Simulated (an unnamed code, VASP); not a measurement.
# GaN: VASP beside the unnamed code, part 2 of 2

One calculation is typed for both programs; each brings its own data sets. How far apart do they land? The cell is taken from a series of runs on this material, whose earlier steps may have relaxed, scaled, displaced or heated it; both programs get it as it stands.

VASP 6.6.1 and the unnamed code.

So far: Set-up; VASP: zone-centre phonons, PBE.

**3. The unnamed code: zone-centre phonons, PBE**

Level of this step: the unnamed code beside VASP: Kohn-Sham DFT, plane waves, PBE (unnamed code).

The unnamed code runs on its PAW soft_1 files.

The same cell, functional and mesh now go to the unnamed code, which takes its cutoff from its data sets.

input.yaml

```yaml
crystal:
  lattice:
    - [0.0, 2.2594083441, 2.3199023998]
    - [2.2594083441, 0.0, 2.3199023998]
    - [2.2594083441, 2.2594083441, 0.0]
  atoms:
    - { symbol: "N", position: [0.25, 0.25, 0.25] }
    - { symbol: Ga, position: [0.0, 0.0, 0.0] }
kpoints:
  mp_grid: { grid: [16, 16, 16] }
hamiltonian:
  xc: pbe
  pseudopotentials: { kind: paw, paw: { folder: soft_1 } }
scf:
  occupations: { method: fixed }
output:
  eigenvalues: true
phonons:
  method: dfpt
  dielectric: true
  rigid_motions: translations
```

Run with:

```
$ dft run input.yaml --threads 4 --pin off --max-ram 10240MiB --backend cpu --events-out ev --progress --plain --runs-dir out
```

Numbers of over 12 decimals in the logs are rounded to 6 here.

The program printed:

```text
Engine: dft, x86_64-unknown-linux-gnu
Pseudopotentials: kind: paw
Pseudopotential: N, paw, valence charge 5, recommended cutoff 420 eV (normal), soft_1/N.paw
Pseudopotential: Ga, paw, valence charge 13, recommended cutoff 420 eV (normal), soft_1/Ga.paw
Functional definition: PBE
  parameter kappa = 0.804
  parameter beta = 0.066725
  exchange = pbe_x(kappa = kappa, mu = beta*pi^2/3)
  correlation = pbe_c(beta = beta)
Crystal: 2 atoms, lattice volume = 23.686 Å³
Basis set: ecut = 420 eV, 475 PW (Γ), exchange–correlation on 48×48×48 points (8 copies of the dense FFT grid, shifted against one another)
Bands: 13, of which v1, the nominal top of the filled ones, is band 9 counted from 1 (8 counted from 0)
Symmetry: 8 space group operations
k-points: 2052 of 4096 (irreducible under 1 space group operation, time reversal used)
Non-local potential: N, projectors of the file, l = 0: 2, l = 1: 2, l = 2: 1
Non-local potential: Ga, projectors of the file, l = 0: 2, l = 1: 2, l = 2: 3, l = 3: 1
PAW form: soft (Blöchl's): semilocal exchange-correlation on the pseudo side does not see the compensation charge
PAW one-centre angular grid: N, 110 points (default); XC on 64 Gauss nodes
PAW one-centre angular grid: Ga, 590 points (default); XC on 64 Gauss nodes
Initial density: superposition of atomic densities (chi_scale 0.1, normalization cell, long waves kept (reshape's long-wave potential 0.00 eV rms))
Initial wavefunctions: pseudopotential atomic-orbital guess
Functional: x = pbe(κ = 0.804, μ = 0.219515), c = pbe(β = 0.066725)
SCF iter   1: F=—  HF=-4168.541077 eV  |F-HF|=—  |Δ(HF+E_count)|=         —  Δρ=1.07e-1  dr2=2.38e0  ethr=3.10e-3  ⟨swp⟩=4.0  Hψ=117706  notcnv=0  defer=3674
preconditioner: auto → none  [insulator: Δε(μ)=2.272 eV  Ē_g=18.848 eV  n_scr=8 (ndim 8)  ℏωp=32.4 eV  f_vac=0.000  ε∞_Penn≈3.9]
SCF iter   2: F=—  HF=-4168.041093 eV  |F-HF|=—  |Δ(HF+E_count)|=   5.00e-1  Δρ=6.06e-2  dr2=5.47e-1  ethr=3.10e-3  ⟨swp⟩=2.1  Hψ=66357  notcnv=0  defer=665
SCF iter   3: F=—  HF=-4167.914771 eV  |F-HF|=—  |Δ(HF+E_count)|=   1.26e-1  Δρ=2.00e-2  dr2=4.81e-2  ethr=3.04e-3  ⟨swp⟩=2.0  Hψ=37246  notcnv=0  defer=4102
SCF iter   4: F=—  HF=-4167.911007 eV  |F-HF|=—  |Δ(HF+E_count)|=   3.76e-3  Δρ=8.06e-3  dr2=6.87e-3  ethr=2.67e-4  ⟨swp⟩=2.0  Hψ=53870  notcnv=0  defer=4102
SCF iter   5: F=—  HF=-4167.908094 eV  |F-HF|=—  |Δ(HF+E_count)|=   2.91e-3  Δρ=8.77e-4  dr2=8.27e-5  ethr=3.82e-5  ⟨swp⟩=2.0  Hψ=48499  notcnv=0  defer=4103
SCF iter   6: F=—  HF=-4167.908126 eV  |F-HF|=—  |Δ(HF+E_count)|=   3.17e-5  Δρ=2.49e-4  dr2=7.86e-6  ethr=4.59e-7  ⟨swp⟩=2.0  Hψ=49018  notcnv=0  defer=4103
SCF iter   7: F=—  HF=-4167.908124 eV  |F-HF|=—  |Δ(HF+E_count)|=   1.61e-6  Δρ=2.75e-5  dr2=8.93e-8  ethr=4.37e-8  ⟨swp⟩=2.0  Hψ=43271  notcnv=0
SCF iter   8: F=—  HF=-4167.908125 eV  |F-HF|=—  |Δ(HF+E_count)|=   2.65e-7  Δρ=8.98e-7  dr2=1.35e-10  ethr=4.96e-10  ⟨swp⟩=2.0  Hψ=45133  notcnv=0
SCF iter   9: F=-4167.908125 eV  HF=-4167.908125 eV  |F-HF|=0.00e0  |Δ(HF+E_count)|=  2.18e-11  Δρ=5.84e-8  dr2=6.18e-13  ethr=1.00e-12  ⟨swp⟩=5.8  Hψ=133648  notcnv=0
SCF 1 converged in 9 iterations: F = -4167.908125 eV  dr2 = 6.18e-13
  greatest PAW one-centre occupation: 0.995 electrons in one spin orbital (limit 2), on the Ga atom at site 1 (counted from 0), in its partial waves of l = 2
NSCF: frozen V_eff on 3 k-points
DFPT response loops at Γ: preconditioner auto → none (the input reference at scf.mixing.eps_inf says where Resta's filter doesn't serve); β = 0.50; Broyden in place of MSR1
── the response to a field inside a basis, on 16×16×16 k-points: an SCF that follows is theirs, and a resumed run solves both again ──
Bands: 10, of which v1, the nominal top of the filled ones, is band 9 counted from 1 (8 counted from 0)
k-points: 1088 of 4096 (irreducible under 2 space group operations, time reversal used)
Initial density: handed on by an earlier stage of this run
Initial wavefunctions: pseudopotential atomic-orbital guess (no wavefunctions were taken with the density)
Eigensolver: Dense (1088 Hₖ)
SCF iter   1: F=—  HF=-4167.909477 eV  |F-HF|=—  |Δ(HF+E_count)|=         —  Δρ=4.13e-4  dr2=1.13e-5  ethr=1.00e-1
preconditioner: auto → none  [insulator: Δε(μ)=1.604 eV  Ē_g=15.033 eV  n_scr=8 (ndim 8)  ℏωp=32.4 eV  f_vac=0.002  ε∞_Penn≈5.6]
SCF iter   2: F=—  HF=-4167.909479 eV  |F-HF|=—  |Δ(HF+E_count)|=   2.23e-6  Δρ=2.75e-4  dr2=6.54e-6  ethr=6.26e-8
SCF iter   3: F=—  HF=-4167.909482 eV  |F-HF|=—  |Δ(HF+E_count)|=   3.17e-6  Δρ=9.46e-5  dr2=2.15e-6  ethr=3.63e-8
SCF iter   4: F=-4167.909481 eV  HF=-4167.909481 eV  |F-HF|=4.15e-8  |Δ(HF+E_count)|=   1.35e-6  Δρ=1.96e-5  dr2=6.76e-8  ethr=1.20e-8
SCF 1 converged in 4 iterations: F = -4167.909481 eV  dr2 = 6.76e-8
DFPT response loops at Γ: mixed as the last ones told, above
SCF converged after 9 iterations
Free energy (F): -4167.908125 eV
Harris-Foulkes:  -4167.908125 eV  (|F-HF|=0.00e0)
Internal energy: -4167.908125 eV  (E = F + TS)
E sigma→0 (E₀):  -4167.908125 eV
Fermi energy:    9.169257 eV
--- Per-component energies (eV) ---
  E_band       = -14.029025
  E_kinetic    = 239.430129
  E_local      = -1440.990877  (includes V_loc(G=0)·N_el)
  E_nonlocal   = -54.853711
  E_hartree    = 904.233849
  E_xc         = -121.866757
  E_vxc        = -130.332042  (∫ρ·V_xc dr)
  E_paw        = -2124.348505  (= ΣΔE_a)
  E_vpaw       = -435.750968  (= ΣTr[D̂ρ^β])
  E_aug_tail   = 0.000733  (compensation charges beyond the density's cutoff)
  E_ewald      = -1569.512985
  E_smearing   = -0.000000  (= −TS)
  E_closure    = 0.000000  (closes the sum)
  Σ components = -4167.908125   (vs F -4167.908125, Δ=0.00e0)
--- Band table (eV; the first three rows and the last of 2052) ---
  k-point 0: bands = [... 5 lower, -4.0481, 9.0428, 9.1693, 9.1693, 10.6241, 19.2105, 19.2105, 19.2825]
  k-point 1: bands = [... 5 lower, -4.0484, 8.5825, 9.0471, 9.1306, 11.0749, 19.0004, 19.2820, 19.3310]
  k-point 2: bands = [... 5 lower, -4.0483, 7.5903, 8.9225, 9.0236, 11.8037, 18.5081, 19.4633, 19.4717]
  k-point 2051: bands = [... 5 lower, -2.7808, 2.3172, 8.1039, 8.2998, 13.5154, 17.6807, 19.1518, 19.5070]
--- Phonons (Γ-DFPT): 4 representative perturbations + reference, on 2052 of 4096 k-points (Σ response iterations 12) ---
  k mesh reduced under 1 symmetry operation, with k and −k counted as one. Each operation leaves every solved perturbation unchanged. A smaller set is not considered because the run solves the response to a homogeneous field
  ASR residual: 2.938e-5 → 0.000e0 eV/Å²; symmetrization residual: 1.984e-6 eV/Å²
  ASR residual per site (eV/Å²): 2.40e-5 2.94e-5
  Γ frequencies (cm⁻¹): 0.00 0.00 0.00 508.28 508.28 514.72
  ε∞ (high-frequency dielectric tensor):
        6.189893     0.000000    -0.000000
        0.000000     6.189893     0.000000
       -0.000000     0.000000     6.228955
  ε⁰ (static dielectric tensor: ions relaxed, cell fixed):
       11.112945     0.000000     0.000000
        0.000000    11.112945     0.000000
        0.000000     0.000000    11.228237
  ε⁰ − ε∞ (ionic part):
        4.923052     0.000000     0.000000
        0.000000     4.923052     0.000000
        0.000000     0.000000     4.999282
  softest optical mode at Γ: 508.28 cm⁻¹; the repairs (sum rule, projections) moved no ω² at Γ by more than (0.83 cm⁻¹)²
  Born effective charges Z* (e; rows j = field, columns β = displacement):
    site 0:
        -2.67223    0.00000   -0.00000
         0.00000   -2.67223   -0.00000
        -0.00000   -0.00000   -2.72697
    site 1:
         2.67223    0.00000    0.00000
         0.00000    2.67223    0.00000
         0.00000    0.00000    2.72697
  Z* charge neutrality: 1.119e-3 e pre-enforcement
  solved inside a basis spanned on kpoints, on 16×16×16 k-points, its susceptibility summed on 20×20×20: ε∞ is read to err by 1.7e-2, Z* by 1.4e-2 e (field_mesh: kpoints solves on kpoints); Z* is corrected for what the basis lacks
  optical modes at Γ without the LO–TO term, one row a degenerate level:
      ω (cm⁻¹)  modes    IR ((D/Å)²/amu)
        508.28      2            28.2487
        514.72      1            14.7090
  optical modes at Γ + LO–TO along q̂ = [1.0000, 0.0000, 0.0000]:
      ω (cm⁻¹)  modes    IR ((D/Å)²/amu)
        508.28      1            14.1244
        514.72      1            14.7090
        681.04      1            14.1244
  optical modes at Γ + LO–TO along q̂ = [0.0000, 1.0000, 0.0000]:
      ω (cm⁻¹)  modes    IR ((D/Å)²/amu)
        508.28      1            14.1244
        514.72      1            14.7090
        681.04      1            14.1244
  optical modes at Γ + LO–TO along q̂ = [0.0000, 0.0000, 1.0000]:
      ω (cm⁻¹)  modes    IR ((D/Å)²/amu)
        508.28      2            28.2487
        691.07      1            14.7090
```

Wall time 1.7 min (4 threads of Intel Xeon Platinum 8375C at 2.90GHz (Ice Lake), shared host); peak memory 2.8 GiB.

**4. Side by side**

Known differences besides the potentials themselves: fixed occupations in the unnamed code, narrow Gaussian smearing in VASP; VASP's response is taken on the typed mesh, the unnamed code refines its own for the field response alone; the cutoff is 420 eV in the unnamed code and 600 eV in VASP; VASP's log repeats an internal error in its field response. Total energies have different zeros and are not compared.

Both answers:

| quantity | unnamed code | VASP | difference |
| --- | --- | --- | --- |
| ε∞ xx | 6.19 | 6.15 | +0.57 % |
| ε∞ yy | 6.19 | 6.15 | +0.57 % |
| ε∞ zz | 6.23 | 6.19 | +0.69 % |
| Born charge of N1 (mean of the diagonal) (e) | -2.69 | -2.69 | 0.00 |
| Born charge of Ga2 (mean of the diagonal) (e) | 2.69 | 2.69 | 0.00 |
| optical mode 1 to 2 (cm⁻¹) | 508.3 | 505.4 | +0.56 % |
| optical mode 3 (cm⁻¹) | 514.7 | 511.7 | +0.60 % |

Modes are paired by rising frequency, not by their patterns, so a pair may set unlike modes beside each other; they are those without the splitting of longitudinal modes.

**5. What came out**

```
r.m.s. difference of the optical zone-centre modes, each program's sorted by frequency (zone-centre phonons, PBE) : 2.9 cm⁻¹
difference in ε∞ zz (zone-centre phonons, PBE)                                                                    : +0.7 %
```

What this shows: The r.m.s. difference of the optical zone-centre modes, each program's sorted by frequency is 2.9 cm⁻¹ (zone-centre phonons, PBE). Among the rows given in per cent, the largest difference of the zone-centre phonons, PBE pair is in ε∞ zz, +0.7 %. Such differences can come from data sets, numerical settings and the points named under the comparisons, not from the functional's error against experiment.

[Lines on the potential files, build, host, timing and source positions are cut from VASP's logs without a mark.]

[Logs are printed without paths, hosts, clocks, repeated set-up lines and the standing remarks that a program may print on its own settings, such as how far it seeks lower states.]

[Hosts, paths, dates, database ids (printed as entryN), source tags and the programs' standing remarks are cut or masked in the printed files.]

[VASP runs that did not converge can be left out without a line of their own.]
